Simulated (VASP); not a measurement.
# SiO2 (P3_121) in VASP: single point with PBE-based screened hybrid with 5 % exact exchange

Aim: the single point of SiO2 with PBE-based screened hybrid with 5 % exact exchange.

Everything below comes from runs of VASP 6.6.1. Logs are shortened: lines on timing, memory, paths and dates and some standing lists are left out, and cuts for length are marked.

## (1) The cell of the first run

The structure is trigonal, space group P3_121 (No. 152). The conventional cell has a = 4.916 Å, b = 4.916 Å, c = 5.409 Å, α = 90.00°, β = 90.00°, γ = 120.00°. Within 2.1 Å of Si (site symmetry 2) lie 4 O at 1.61 Å. Within 2.1 Å of O (site symmetry 1) lie 2 Si at 1.61 Å.

## (2) Single point, PBE-based screened hybrid with 5 % exact exchange

Contents of POSCAR:

```
SiO2
1.0
    4.9158000000      0.0000000000      0.0000000000
   -2.4579000000      4.2572076799      0.0000000000
    0.0000000000      0.0000000000      5.4091000000
Si O
3 6
Direct
    0.5303000000      0.0000000000      0.3333333333
    0.0000000000      0.5303000000      0.6666666667
    0.4697000000      0.4697000000      0.0000000000
    0.1462000000      0.4142000000      0.8810000000
    0.5858000000      0.7320000000      0.2143333333
    0.2680000000      0.8538000000      0.5476666667
    0.4142000000      0.1462000000      0.1190000000
    0.7320000000      0.5858000000      0.7856666667
    0.8538000000      0.2680000000      0.4523333333
```

Contents of INCAR.step1:

```
PREC = Accurate
ENCUT = 520
EDIFF = 1E-5
ISMEAR = 0
SIGMA = 0.01
LREAL = F
LASPH = T
NELM = 60
ALGO = Normal
ISIF = 2
LWAVE = T
NBANDS = 34
GGA = PE
LUSENCCL = F
```

Contents of INCAR.step2:

```
PREC = Accurate
ENCUT = 520
EDIFF = 1E-7
ISMEAR = 0
SIGMA = 0.01
LREAL = F
LASPH = T
NELM = 60
ALGO = Normal
ISIF = 2
LWAVE = F
LCHARG = T
GGA = PE
LHFCALC = T
AEXX = 0.05
HFSCREEN = 0.2078
PRECFOCK = Fast
LELF = T
LVHAR = T
NBANDS = 34
ISTART = 1
LUSENCCL = F
```

Contents of KPOINTS:

```
Automatic mesh
0
Gamma
  6 6 2
```

Potentials or basis: VASP PAW PBE potentials, release 64 (Si, O).

Launch:

```console
$ cat potpaw_PBE.64/Si/POTCAR potpaw_PBE.64/O/POTCAR > POTCAR
$ cp INCAR.step1 INCAR
$ mpirun -np 1 vasp_std > vasp.out
$ cp INCAR.step2 INCAR
$ mpirun -np 1 vasp_std > vasp.out
```

OUTCAR:

```text
PREC = Accurate
   ENCUT = 520
   EDIFF = 1E-7
   ISMEAR = 0
   LREAL = F
   LASPH = T
   NELM = 60
   ISIF = 2
   GGA = PE
   LHFCALC = T
   AEXX = 0.05
   HFSCREEN = 0.2078
   PRECFOCK = Fast
   ISTART = 1

 ion  position               nearest neighbor table
   1  0.530  0.000  0.333-   5 1.61   9 1.61   7 1.61   6 1.61   3 3.06   3 3.06   2 3.06   2 3.06

   2  0.000  0.530  0.667-   6 1.61   8 1.61   4 1.61   9 1.61   3 3.06   3 3.06   1 3.06   1 3.06

   3  0.470  0.470  0.000-   7 1.61   4 1.61   5 1.61   8 1.61   1 3.06   1 3.06   2 3.06   2 3.06

   4  0.146  0.414  0.881-   3 1.61   2 1.61
   5  0.586  0.732  0.214-   1 1.61   3 1.61
   6  0.268  0.854  0.548-   2 1.61   1 1.61
   7  0.414  0.146  0.119-   3 1.61   1 1.61
   8  0.732  0.586  0.786-   2 1.61   3 1.61
   9  0.854  0.268  0.452-   1 1.61   2 1.61

  LATTYP: Found a hexagonal cell.
 ALAT       =     4.9158000000
 C/A-ratio  =     1.1003498922

  Lattice vectors:

 A1 = (   4.9158000000,   0.0000000000,   0.0000000000)
 A2 = (  -2.4579000000,   4.2572076799,   0.0000000000)
 A3 = (   0.0000000000,   0.0000000000,   5.4091000000)

Analysis of symmetry for initial positions (statically):
=====================================================================
 Subroutine PRICEL returns:
 Original cell was already a primitive cell.

 Routine SETGRP: Setting up the symmetry group for a
 hexagonal supercell.

 Subroutine GETGRP returns: Found  6 space group operations
 (whereof  2 operations were pure point group operations)
 out of a pool of 24 trial point group operations.

The static configuration has the point symmetry C_2 .
 The point group associated with its full space group is D_3 .

Analysis of symmetry for dynamics (positions and initial velocities):
=====================================================================
 Subroutine PRICEL returns:
 Original cell was already a primitive cell.

 Routine SETGRP: Setting up the symmetry group for a
 hexagonal supercell.

 Subroutine GETGRP returns: Found  6 space group operations
 (whereof  2 operations were pure point group operations)
 out of a pool of 24 trial point group operations.

The dynamic configuration has the point symmetry C_2 .
 The point group associated with its full space group is D_3 .

[... 113 lines left out ...]
   NUPDOWN=      -1.0000    fix difference up-down
   EMIN   =  10.00;   EMAX   =-10.00  energy-range for DOS
   EFERMI =   0.00;   METHOD = LEGACY
   ISMEAR =     0;   SIGMA  =   0.01  broadening in eV -4-tet -1-fermi 0-gaus
   EFERMI_NEDOS =   21; number of points for ismear=-14 and -15
   IALGO  =     38    algorithm
   IMIX   =      1    mixing-type and parameters
     AMIX     =   0.40;   BMIX     =  1.00
     AMIX_MAG =   1.60;   BMIX_MAG =  1.00
  volume/ion in A,a.u.               =      12.58        84.88
  Fermi-wavevector in a.u.,A,eV,Ry     =   1.229912  2.324196 20.581295  1.512683
  Thomas-Fermi vector in A             =   2.364781
   LORBIT       =      0    0 simple, 1 ext, 2 COOP (PROOUT), +10 PAW based schemes
   GGA     = PE    functional components
   LHFCALC =     T    Hartree Fock is set to
   PRECFOCK=fast      Normal, Fast or Accurate (Low or Medium for compatibility)
   ENCUT4O =  -1.0   cutoff for four orbital integrals eV
   NKREDX  =     1    reduce k-point grid by
   NKREDY  =     1    reduce k-point grid by
   NKREDZ  =     1    reduce k-point grid by
   AEXX    =    0.0500 exact exchange contribution
   HFSCREEN=    0.2078 screening length (either q_TF or 0.3 A-1)
   HFSCREENC=   0.2078 screening length for correlation (either q_TF or 0.3 A-1)
   ENCUTFOCK=  -1.0 apply spherical cutoff to Coloumb kernel
   IVDW    =     0    specifies the selected vdW correction
   LEPSILON=     F    determine dielectric tensor
   LRPA    =     F    only Hartree local field effects (RPA)
 non-spin polarized calculation
 Gauss-broadening in eV      SIGMA  =   0.01
  energy-cutoff  :      520.00
  volume of cell :      113.20
 maximum number of plane-waves:      3072
 NGX is ok and might be reduce to    40
  NGX = 20; NGY = 20; NGZ = 24

 number of electron      48.0000001 magnetization

 Free energy of the ion-electron system (eV)
  ---------------------------------------------------
  ext. energy  EPLUGINS =         0.00000000
  ---------------------------------------------------
  free energy    TOTEN  =       -74.28282500 eV

  energy without entropy =      -74.28282500  energy(sigma->0) =      -74.28282500

 E-fermi :   0.8868     XC(G=0):  -8.8796

 val. band max:        0.8254947701   @ k =   0.3333   0.3333   0.0000
 cond. band min:       7.1858144717   @ k =   0.0000   0.0000   0.0000
 fundamental gap:      6.3603197017
 Fermi energy:         0.8867813265

 k-point     1 :       0.0000    0.0000    0.0000
  band No.  band energies     occupation
      1     -18.9401      2.00000
      2     -17.3939      2.00000
      3     -17.3939      2.00000
      4     -16.7469      2.00000
      5     -16.7072      2.00000
      6     -16.7072      2.00000
[... 507 lines left out ...]
     33      12.9943      0.00000
     34      12.9958      0.00000

------------------------ aborting loop because EDIFF is reached ----------------------------------------

  FORCE on cell =-STRESS in cart. coord.  units (eV):
  Direction    XX          YY          ZZ          XY          YZ          ZX
  --------------------------------------------------------------------------------------
  -------------------------------------------------------------------------------------
  Total        4.3286102      4.3286102      4.3772713      0.0000000      0.0000000     -0.0000000
  in kB       61.2653633     61.2653633     61.9540920      0.0000000      0.0000000     -0.0000000
  external PRESSURE =      61.4949395 kB  Pullay stress =       0.0000000 kB

 VOLUME and BASIS-vectors are now :
 -----------------------------------------------------------------------------
  energy-cutoff  :      520.00
  volume of cell :      113.20
      direct lattice vectors                 reciprocal lattice vectors
     4.915800000  0.000000000  0.000000000     0.203425689  0.117447876 -0.000000000
    -2.457900000  4.257207680  0.000000000     0.000000000  0.234895752  0.000000000
     0.000000000  0.000000000  5.409100000     0.000000000 -0.000000000  0.184873639

 POSITION                                       TOTAL-FORCE (eV/Angst)
 -----------------------------------------------------------------------------------
      2.60685      0.00000      1.80303        -0.003974      0.000000      0.000000
     -1.30342      2.25760      3.60607         0.001987     -0.003441      0.000000
      1.15448      1.99961      0.00000         0.001987      0.003441      0.000000
     -0.29937      1.76334      4.76542        -0.127126     -0.246656      0.139576
      1.08049      3.11628      1.15935         0.277173      0.013234      0.139576
     -0.78112      3.63480      2.96238        -0.150048      0.233422      0.139576
      1.67678      0.62240      0.64368        -0.150048     -0.233422     -0.139576
      2.15853      2.49387      4.24975        -0.127126      0.246656     -0.139576
      3.53839      1.14093      2.44672         0.277173     -0.013234     -0.139576
 -----------------------------------------------------------------------------------
    total drift:                               -0.000005     -0.000009     -0.000001

  FREE ENERGIE OF THE ION-ELECTRON SYSTEM (eV)
  ---------------------------------------------------
  free  energy   TOTEN  =       -74.2828249985 eV

  energy  without entropy=      -74.2828249985  energy(sigma->0) =      -74.28282500
```

It took 27 min on 1 × NVIDIA H100 80GB with 1 thread of AMD EPYC 7R13 (Zen 3), shared host; peak memory 1.2 GiB.

Results:

```yaml
Free_energy: -74.2828 eV
Pressure: 6.1 GPa
Largest_force: 0.311 eV/Å
Band_gap_on_the_k_mesh: 6.36 eV (least direct gap 6.68 eV)
```

Forces in eV/Å, atoms in the order of the input:
```
Si  -0.004  0.000  0.000
Si   0.002 -0.003  0.000
Si   0.002  0.003  0.000
O   -0.127 -0.247  0.140
O    0.277  0.013  0.140
O   -0.150  0.233  0.140
O   -0.150 -0.233 -0.140
O   -0.127  0.247 -0.140
O    0.277 -0.013 -0.140
```

Caveat: the k points lie up to 0.58 Å⁻¹ apart; the PAW data sets were made with another functional, which shifts forces and pressure a little. A k mesh can miss the band edges.
